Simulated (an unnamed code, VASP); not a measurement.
# AlP: VASP beside the unnamed code, part 2 of 3

Aim: how closely do two programs agree when they are given the same cell, functional and k mesh? The cell is taken from a series of VASP runs on this material, whose earlier steps may have relaxed, scaled or displaced it; both programs get it as it stands.

VASP 6.6.1 and the unnamed code.

So far: The structure; the unnamed code: zone-centre phonons, RPBE.

### 3. VASP: zone-centre phonons, RPBE

Level of this step: RPBE; plane waves and PAW (P, Al) (VASP).

The same cell, functional and mesh now go to VASP, with its own data sets and cutoff.

Lines of VASP's logs that name or quote its potential files are left out.

INCAR

```
SYSTEM = AlP
PREC = Accurate
ENCUT = 450
EDIFF = 1E-08
NELM = 100
ISMEAR = 0
SIGMA = 0.03
LREAL = .FALSE.
ALGO = Normal
GGA = RP
NBANDS = 10
LORBIT = 11
LWAVE = .FALSE.
LCHARG = .FALSE.
KPAR = 8
IBRION = 8
LEPSILON = .TRUE.
LPEAD = .TRUE.
ISIF = 2
```

POSCAR

```
AlP
1.0
    0.0000000000      2.7692314854      2.7692314854
    2.7692314854      0.0000000000      2.7692314854
    2.7692314854      2.7692314854      0.0000000000
P Al
1 1
Direct
    0.2500000000      0.2500000000      0.2500000000
    0.0000000000      0.0000000000      0.0000000000
```

KPOINTS

```
Automatic mesh
0
Gamma
10 10 10
0 0 0
```

Potentials, in the order of the species: P and Al (PBE family, release 64).

Started as:

```bash
> mpirun -np 8 vasp_std
```

Numbers of over 12 decimals in the logs are rounded to 6 here.

The program printed:

```text
[banner, memory and clock lines left out]
running    8 mpi-ranks, on    1 nodes
 distrk:  each k-point on    1 cores,    8 groups
 distr:  one band on    1 cores,    1 groups

 POSCAR found type information on POSCAR P Al
 POSCAR found :  2 types and       2 ions
|                                                                             |
|           W    W    AA    RRRRR   N    N  II  N    N   GGGG   !!!           |
|           W    W   A  A   R    R  NN   N  II  NN   N  G    G  !!!           |
|           W    W  A    A  R    R  N N  N  II  N N  N  G       !!!           |
|           W WW W  AAAAAA  RRRRR   N  N N  II  N  N N  G  GGG   !            |
|           WW  WW  A    A  R   R   N   NN  II  N   NN  G    G                |
|           W    W  A    A  R    R  N    N  II  N    N   GGGG   !!!           |
|                                                                             |
|     For optimal performance we recommend to set                             |
|       NCORE = 2 up to number-of-cores-per-socket                            |
|     NCORE specifies how many cores store one orbital (NPAR=cpu/NCORE).      |
|     This setting can greatly improve the performance of VASP for DFT.       |
|     The default, NCORE=1 might be grossly inefficient on modern             |
|     multi-core architectures or massively parallel machines. Do your        |
|     Unfortunately you need to use the default for GW and RPA                |
|     calculations (for HF NCORE is supported but not extensively tested      |
|     yet).                                                                   |
|                                                                             |

|                                                                             |
|               ----> ADVICE to this user running VASP <----                  |
|                                                                             |
|     You enforced a specific xc type in the INCAR file but a different       |
|     [... a line on the potential file left out ...]
|     I HOPE YOU KNOW WHAT YOU ARE DOING!                                     |
|                                                                             |

 LDA part: xc-table for (Slater+PW92), standard interpolation
 POSCAR, INCAR and KPOINTS ok, starting setup
 FFT: planning ... GRIDC
 FFT: planning ... GRID_SOFT
 FFT: planning ... GRID
 WAVECAR not read
 entering main loop
       N       E                     dE             d eps       ncg     rms          rms(c)
DAV:   1     0.117880210841E+02    0.11788E+02   -0.28278E+03   956   0.531E+02
DAV:   2    -0.935142898953E+01   -0.21139E+02   -0.20477E+02  1294   0.880E+01
DAV:   3    -0.101254945160E+02   -0.77407E+00   -0.77211E+00  1140   0.166E+01
DAV:   4    -0.101321505259E+02   -0.66560E-02   -0.66554E-02  1174   0.193E+00
DAV:   5    -0.101322583041E+02   -0.10778E-03   -0.10778E-03  1172   0.223E-01    0.512E+00
DAV:   6    -0.985827797468E+01    0.27398E+00   -0.61400E-01  1016   0.311E+00    0.325E+00
DAV:   7    -0.983057471976E+01    0.27703E-01   -0.22037E-01  1166   0.208E+00    0.153E+00
DAV:   8    -0.983494300844E+01   -0.43683E-02   -0.19600E-02  1024   0.762E-01    0.300E-01
DAV:   9    -0.983492792067E+01    0.15088E-04   -0.65371E-04  1114   0.159E-01    0.138E-01
DAV:  10    -0.983537275999E+01   -0.44484E-03   -0.91574E-04  1022   0.175E-01    0.404E-02
DAV:  11    -0.983537184460E+01    0.91540E-06   -0.50791E-05  1318   0.318E-02    0.108E-02
DAV:  12    -0.983537708667E+01   -0.52421E-05   -0.90734E-06  1034   0.186E-02    0.735E-03
DAV:  13    -0.983537809722E+01   -0.10105E-05   -0.23915E-06  1034   0.853E-03    0.188E-03
DAV:  14    -0.983537813527E+01   -0.38046E-07   -0.91048E-08  1142   0.189E-03    0.174E-03
DAV:  15    -0.983537808724E+01    0.48026E-07   -0.16636E-08  1008   0.785E-04    0.268E-04
DAV:  16    -0.983537808337E+01    0.38771E-08   -0.11515E-09   522   0.173E-04
   1 F= -.98353781E+01 E0= -.98353781E+01  d E =-.323383E-11
 Linear response reoptimize wavefunctions to high precision
DAV:   1    -0.983537809515E+01   -0.11787E-07   -0.19784E-10   788   0.932E-05
DAV:   2    -0.983537809515E+01   -0.90949E-12   -0.81126E-12   490   0.220E-05
 Linear response to external field (no local field effect), progress :
  Direction:   1
       N       E                     dE             d eps       ncg     rms          rms(c)
RMM:   1    -0.103855654438E+01   -0.10386E+01   -0.42267E+00   545   0.361E+00
RMM:   2    -0.107394322213E+01   -0.35387E-01   -0.15967E-02   564   0.749E-01
RMM:   3    -0.107414124204E+01   -0.19802E-03   -0.29904E-04   564   0.897E-02
RMM:   4    -0.107414381439E+01   -0.25724E-05   -0.59693E-06   564   0.150E-02
RMM:   5    -0.107414387665E+01   -0.62263E-07   -0.18140E-07   564   0.252E-03
RMM:   6    -0.107414387852E+01   -0.18644E-08   -0.10558E-08   549   0.550E-04
 change of polarisation eV/A/(eV/A) component  1 :     2.148     1.126     0.219
 dielectric tensor                  component  1 :    10.153     4.796     0.933
 Linear response to external field (no local field effect), progress :
  Direction:   2
       N       E                     dE             d eps       ncg     rms          rms(c)
RMM:   1    -0.107183378041E+01   -0.10718E+01   -0.43435E+00   542   0.363E+00
[...]
RMM:  12    -0.915822303750E+00   -0.16238E-05    0.72516E-08  5540   0.674E-05    0.131E-05
RMM:  13    -0.915821950283E+00    0.35347E-06   -0.34152E-09  4570   0.449E-05    0.136E-05
RMM:  14    -0.915821649646E+00    0.30064E-06    0.18741E-09  2373   0.317E-05    0.392E-06
 change of polarisation eV/A/(eV/A) component  1 :     1.637     0.426     0.260
 dielectric tensor                  component  1 :     7.975     1.815     1.107
 Linear response to external field, progress :
  Direction:   2
       N       E                     dE             d eps       ncg     rms          rms(c)
RMM:   1    -0.856433829849E+00   -0.85643E+00   -0.34043E+00  1927   0.333E+00
RMM:   2    -0.884691615066E+00   -0.28258E-01   -0.13423E-02  2052   0.684E-01    0.146E+00
RMM:   3    -0.840671984084E+00    0.44020E-01   -0.44192E-02  5222   0.966E-01    0.774E-01
RMM:   4    -0.879501042818E+00   -0.38829E-01   -0.32301E-02  6782   0.882E-01    0.235E-01
RMM:   5    -0.912910092045E+00   -0.33409E-01   -0.25617E-03  5280   0.321E-01    0.751E-02
RMM:   6    -0.913353517627E+00   -0.44343E-03   -0.10164E-04  6733   0.483E-02    0.530E-02
RMM:   7    -0.915830575417E+00   -0.24771E-02   -0.11145E-04  5645   0.637E-02    0.170E-02
RMM:   8    -0.915728607567E+00    0.10197E-03   -0.35371E-06  6300   0.923E-03    0.374E-03
RMM:   9    -0.915833385882E+00   -0.10478E-03   -0.59217E-07  6062   0.449E-03    0.221E-03
RMM:  10    -0.915824410166E+00    0.89757E-05   -0.29005E-08  6667   0.993E-04    0.833E-04
RMM:  11    -0.915820994882E+00    0.34153E-05    0.53066E-08  6377   0.454E-04    0.739E-05
RMM:  12    -0.915822619617E+00   -0.16247E-05   -0.58629E-08  5541   0.674E-05    0.131E-05
RMM:  13    -0.915822261773E+00    0.35784E-06   -0.57568E-09  4554   0.447E-05    0.136E-05
RMM:  14    -0.915821960568E+00    0.30120E-06   -0.95468E-09  2366   0.319E-05    0.379E-06
 change of polarisation eV/A/(eV/A) component  2 :     0.364     1.637     0.259
 dielectric tensor                  component  2 :     1.552     7.975     1.103
 Linear response to external field, progress :
  Direction:   3
       N       E                     dE             d eps       ncg     rms          rms(c)
RMM:   1    -0.856459446922E+00   -0.85646E+00   -0.34046E+00  1929   0.333E+00
RMM:   2    -0.884691725096E+00   -0.28232E-01   -0.13414E-02  2052   0.684E-01    0.146E+00
RMM:   3    -0.840672108915E+00    0.44020E-01   -0.44191E-02  5226   0.966E-01    0.774E-01
RMM:   4    -0.879501094507E+00   -0.38829E-01   -0.32301E-02  6784   0.882E-01    0.235E-01
RMM:   5    -0.912910276332E+00   -0.33409E-01   -0.25618E-03  5283   0.321E-01    0.751E-02
RMM:   6    -0.913353489628E+00   -0.44321E-03   -0.10163E-04  6734   0.483E-02    0.531E-02
RMM:   7    -0.915830592978E+00   -0.24771E-02   -0.11146E-04  5645   0.637E-02    0.170E-02
RMM:   8    -0.915728602367E+00    0.10199E-03   -0.35388E-06  6300   0.923E-03    0.374E-03
RMM:   9    -0.915833392066E+00   -0.10479E-03   -0.59865E-07  6062   0.449E-03    0.221E-03
RMM:  10    -0.915824413347E+00    0.89787E-05   -0.49560E-08  6671   0.993E-04    0.833E-04
RMM:  11    -0.915820997415E+00    0.34159E-05   -0.11643E-08  6377   0.454E-04    0.738E-05
RMM:  12    -0.915822620856E+00   -0.16234E-05    0.53595E-08  5542   0.675E-05    0.132E-05
RMM:  13    -0.915822264146E+00    0.35671E-06   -0.37883E-10  4562   0.447E-05    0.136E-05
RMM:  14    -0.915821962016E+00    0.30213E-06   -0.11561E-08  2384   0.319E-05    0.379E-06
 change of polarisation eV/A/(eV/A) component  3 :     0.300     0.386     1.637
 dielectric tensor                  component  3 :     1.278     1.644     7.975
 Linear response DOF=           2
 Linear response progress:
  Degree of freedom:   1/  2
       N       E                     dE             d eps       ncg     rms          rms(c)
RMM:   1    -0.493305536857E-01   -0.49331E-01    0.45783E-02  7965   0.145E+00
RMM:   2    -0.483141137025E-01    0.10164E-02   -0.79040E-04  5314   0.213E-01    0.114E-01
RMM:   3    -0.486653015806E-01   -0.35119E-03   -0.92388E-05  5465   0.573E-02    0.617E-02
RMM:   4    -0.492300851106E-01   -0.56478E-03   -0.85175E-05  5435   0.467E-02    0.147E-02
RMM:   5    -0.492652155620E-01   -0.35130E-04   -0.43510E-06  5638   0.154E-02    0.718E-03
RMM:   6    -0.492637835922E-01    0.14320E-05   -0.45562E-08  5852   0.201E-03    0.613E-03
RMM:   7    -0.492643938480E-01   -0.61026E-06   -0.19406E-08  5480   0.252E-03    0.118E-03
RMM:   8    -0.492644411558E-01   -0.47308E-07    0.20505E-08  5861   0.261E-04    0.424E-04
RMM:   9    -0.492643428575E-01    0.98298E-07   -0.13212E-08  5604   0.236E-04    0.385E-05
RMM:  10    -0.492645917021E-01   -0.24884E-06    0.36839E-09  5992   0.417E-05    0.342E-05
RMM:  11    -0.492646166752E-01   -0.24973E-07    0.13906E-08  5813   0.170E-05    0.844E-06
RMM:  12    -0.492646131528E-01    0.35224E-08    0.16879E-08  6129   0.405E-06    0.418E-06
 first order change of Fermi-energy  -0.82508E+01
 force on displaced ion       1 direction 1 :  -9.349   0.000   0.000
 Born effective charge ion    1 direction 1 :  -2.265   0.000   0.000
 Linear response progress:
  Degree of freedom:   2/  2
       N       E                     dE             d eps       ncg     rms          rms(c)
RMM:   1    -0.709335722542E-02   -0.70934E-02   -0.43157E-04  8273   0.577E-01
RMM:   2    -0.590932171784E-02    0.11840E-02   -0.45456E-04  5308   0.141E-01    0.636E-02
RMM:   3    -0.582543011270E-02    0.83892E-04   -0.76078E-06  5569   0.375E-02    0.394E-02
RMM:   4    -0.576445380382E-02    0.60976E-04    0.19005E-06  5261   0.404E-02    0.575E-03
RMM:   5    -0.574451228957E-02    0.19942E-04    0.17329E-06  5581   0.103E-02    0.119E-03
RMM:   6    -0.573864690936E-02    0.58654E-05    0.84525E-07  5680   0.250E-03    0.689E-04
RMM:   7    -0.573600793754E-02    0.26390E-05    0.70604E-07  5572   0.119E-03    0.170E-04
RMM:   8    -0.573562653825E-02    0.38140E-06   -0.87846E-08  5689   0.446E-04    0.454E-05
RMM:   9    -0.573570163035E-02   -0.75092E-07    0.11669E-08  5830   0.101E-04    0.182E-05
RMM:  10    -0.573566707577E-02    0.34555E-07   -0.16204E-08  5799   0.414E-05    0.526E-06
RMM:  11    -0.573567022785E-02   -0.31521E-08   -0.11272E-08  6025   0.956E-06    0.152E-06
 first order change of Fermi-energy   0.82510E+01
 force on displaced ion       2 direction 1 :  -9.349   0.000   0.000
 Born effective charge ion    2 direction 1 :   2.263   0.000   0.000
 Born effective charges drift removed
 Linear response finished
```

From OUTCAR (step 3):

```text
ion  position               nearest neighbor table
   1  0.250  0.250  0.250-   2 2.40   2 2.40   2 2.40   2 2.40
   2  0.000  0.000  0.000-   1 2.40   1 2.40   1 2.40   1 2.40

  LATTYP: Found a face centered cubic cell.
 ALAT       =     5.5384629708

 Subroutine GETGRP returns: Found 24 space group operations
 (whereof 24 operations were pure point group operations)

The static configuration has the point symmetry T_d .

 Found     47 irreducible k-points:

   k-points           NKPTS =     47   k-points in BZ     NKDIM =     47   number of bands    NBANDS=     10

   dimension x,y,z NGX =    28 NGY =   28 NGZ =   28
   dimension x,y,z NGXF=    56 NGYF=   56 NGZF=   56

   ENCUT  =  450.0 eV  33.07 Ry    5.75 a.u.   6.77  6.77  6.77*2*pi/ulx,y,z

   NELECT =       8.0000    total number of electrons

 k-points in reciprocal lattice and weights: Automatic mesh
   0.00000000  0.00000000  0.00000000       0.001
   0.10000000  0.00000000  0.00000000       0.008
   0.20000000  0.00000000  0.00000000       0.008
   0.30000000  0.00000000  0.00000000       0.008
   0.40000000  0.00000000  0.00000000       0.008
   0.50000000  0.00000000  0.00000000       0.004
   0.10000000  0.10000000  0.00000000       0.006
   0.20000000  0.10000000  0.00000000       0.024
   0.30000000  0.10000000  0.00000000       0.024
[...]
-0.30000000  0.40000000  0.20000000       0.024
  -0.30000000  0.50000000  0.20000000       0.012

 average (electrostatic) potential at core
       1 -83.0180       2 -75.6895

  Total        0.0010809      0.0010809      0.0010809      0.0000000      0.0000000     -0.0000000
  in kB        0.0407763      0.0407763      0.0407763      0.0000000      0.0000000     -0.0000000
  external PRESSURE =       0.0407763 kB  Pullay stress =       0.0000000 kB

  energy-cutoff  :      450.00
  volume of cell :       42.47
      direct lattice vectors                 reciprocal lattice vectors
     0.000000000  2.769231485  2.769231485    -0.180555509  0.180555509  0.180555509
     2.769231485  0.000000000  2.769231485     0.180555509 -0.180555509  0.180555509
     2.769231485  2.769231485  0.000000000     0.180555509  0.180555509 -0.180555509

 POSITION                                       TOTAL-FORCE (eV/Angst)
 -----------------------------------------------------------------------------------
      1.38462      1.38462      1.38462        -0.000000     -0.000000     -0.000000
      0.00000      0.00000      0.00000         0.000000      0.000000      0.000000
 -----------------------------------------------------------------------------------
    total drift:                               -0.000001     -0.000001     -0.000001

 MACROSCOPIC STATIC DIELECTRIC TENSOR (including local field effects in DFT)
 ------------------------------------------------------
           7.975451    -0.000000     0.000000
           0.000000     7.975451     0.000000
           0.000000    -0.000000     7.975451
 ------------------------------------------------------

 PIEZOELECTRIC TENSOR (including local field effects)  for field in x, y, z        (C/m^2)
          XX          YY          ZZ          XY          YZ          ZX
  --------------------------------------------------------------------------------
  x     0.00000    -0.00000    -0.00000     0.00000    -0.69068     0.00000
  y    -0.00000     0.00000    -0.00000     0.00000     0.00000    -0.69068
  z    -0.00000    -0.00000     0.00000    -0.69068     0.00000     0.00000

 BORN EFFECTIVE CHARGES (including local field effects) (in |e|, cummulative output)
 ---------------------------------------------------------------------------------
 ion    1
    1    -2.26296     0.00000     0.00000
    2     0.00000    -2.26296     0.00000
    3    -0.00000    -0.00000    -2.26296
 ion    2
    1     2.26296     0.00000     0.00000
    2     0.00000     2.26296     0.00000
    3     0.00000     0.00000     2.26296

 Eigenvectors and eigenvalues of the dynamical matrix
 ----------------------------------------------------

   1 f  =   12.587849 THz    79.091789 2PiTHz  419.885454 cm-1    52.059138 meV
             X         Y         Z           dx          dy          dz
      1.384616  1.384616  1.384616    -0.000000    0.682298    0.000000
      0.000000  0.000000  0.000000    -0.000000   -0.731075    0.000000

   2 f  =   12.587849 THz    79.091789 2PiTHz  419.885454 cm-1    52.059138 meV
             X         Y         Z           dx          dy          dz
      1.384616  1.384616  1.384616     0.682298   -0.000000    0.000000
      0.000000  0.000000  0.000000    -0.731075    0.000000    0.000000

   3 f  =   12.587849 THz    79.091789 2PiTHz  419.885454 cm-1    52.059138 meV
             X         Y         Z           dx          dy          dz
      1.384616  1.384616  1.384616     0.000000    0.000000   -0.682298
      0.000000  0.000000  0.000000     0.000000    0.000000    0.731075

   4 f/i=    0.000265 THz     0.001662 2PiTHz    0.008825 cm-1     0.001094 meV
             X         Y         Z           dx          dy          dz
      1.384616  1.384616  1.384616     0.000000   -0.731075   -0.000000
      0.000000  0.000000  0.000000     0.000000   -0.682298    0.000000

   5 f/i=    0.000265 THz     0.001662 2PiTHz    0.008825 cm-1     0.001094 meV
             X         Y         Z           dx          dy          dz
      1.384616  1.384616  1.384616    -0.000000   -0.000000    0.731075
      0.000000  0.000000  0.000000     0.000000    0.000000    0.682298

   6 f/i=    0.000265 THz     0.001662 2PiTHz    0.008825 cm-1     0.001094 meV
             X         Y         Z           dx          dy          dz
      1.384616  1.384616  1.384616     0.731075    0.000000    0.000000
      0.000000  0.000000  0.000000     0.682298    0.000000    0.000000

 MACROSCOPIC STATIC DIELECTRIC TENSOR IONIC CONTRIBUTION
 ------------------------------------------------------
           2.333709    -0.000000     0.000000
          -0.000000     2.333709     0.000000
           0.000000     0.000000     2.333709
 ------------------------------------------------------

 ELASTIC MODULI CONTR FROM IONIC RELAXATION (kBar)
 Direction    XX          YY          ZZ          XY          YZ          ZX
 --------------------------------------------------------------------------------
 XX          -0.0000     -0.0000     -0.0000      0.0000      0.0000      0.0000
 YY          -0.0000     -0.0000     -0.0000      0.0000      0.0000     -0.0000
 ZZ          -0.0000     -0.0000     -0.0000      0.0000      0.0000      0.0000
 XY           0.0000      0.0000      0.0000   -194.7827     -0.0000     -0.0000
 YZ           0.0000      0.0000      0.0000     -0.0000   -194.7827      0.0000
 ZX           0.0000     -0.0000      0.0000     -0.0000      0.0000   -194.7827
 --------------------------------------------------------------------------------

 PIEZOELECTRIC TENSOR IONIC CONTR  for field in x, y, z        (C/m^2)
          XX          YY          ZZ          XY          YZ          ZX
  --------------------------------------------------------------------------------
  x    -0.00000    -0.00000    -0.00000     0.00000     0.63441    -0.00000
  y    -0.00000     0.00000    -0.00000     0.00000    -0.00000     0.63441
  z    -0.00000    -0.00000    -0.00000     0.63441     0.00000     0.00000
```

### 4. Side by side

Known differences besides the potentials themselves: the cutoff is 420 eV in the unnamed code and 450 eV in VASP; the unnamed code makes its cores anew for this functional, VASP keeps those of its PBE data sets; VASP leaves aspherical gradient terms in its spheres out (LASPH is not set), the unnamed code keeps them. Total energies have different zeros and are not compared.

Both answers:

| quantity | unnamed code | VASP | difference |
| --- | --- | --- | --- |
| ε∞ xx | 7.97 | 7.98 | -0.10 % |
| ε∞ yy | 7.97 | 7.98 | -0.10 % |
| ε∞ zz | 7.97 | 7.98 | -0.10 % |
| Born charge of P1 (mean of the diagonal) (e) | -2.26 | -2.26 | +0.01 |
| Born charge of Al2 (mean of the diagonal) (e) | 2.26 | 2.26 | -0.01 |
| optical mode 1 to 3 (cm⁻¹) | 421.6 | 419.9 | +0.41 % |

Modes are paired by rising frequency and degeneracy, not by their patterns, so a pair may still set unlike modes beside each other.

### 5. Other set-ups

Further runs change the set-up of one program: the unnamed code's method, potentials or start, or VASP's data sets, cutoff or form of LDA. The table gives the unnamed code less VASP for each quantity, since a change that brings one quantity closer may part another.

| run | optical mode 1 to 3 (%) |
| --- | --- |
| as above | 0.41 |
| unnamed code's all-electron LAPW method | 0.33 |

The further unnamed-code run took 24 s on 4 threads of Arm Neoverse V1, shared host.

(Part 2 of 3 ends here.)

[Lines on the potential files, build, host, timing and source positions are cut from VASP's logs without a mark.]

[Logs are printed without paths, hosts, clocks, repeated set-up lines and the standing remarks that a program may print on its own settings, such as how far it seeks lower states.]

[Hosts, paths, dates, database ids (printed as entryN), source tags and the programs' standing remarks are cut or masked in the printed files.]
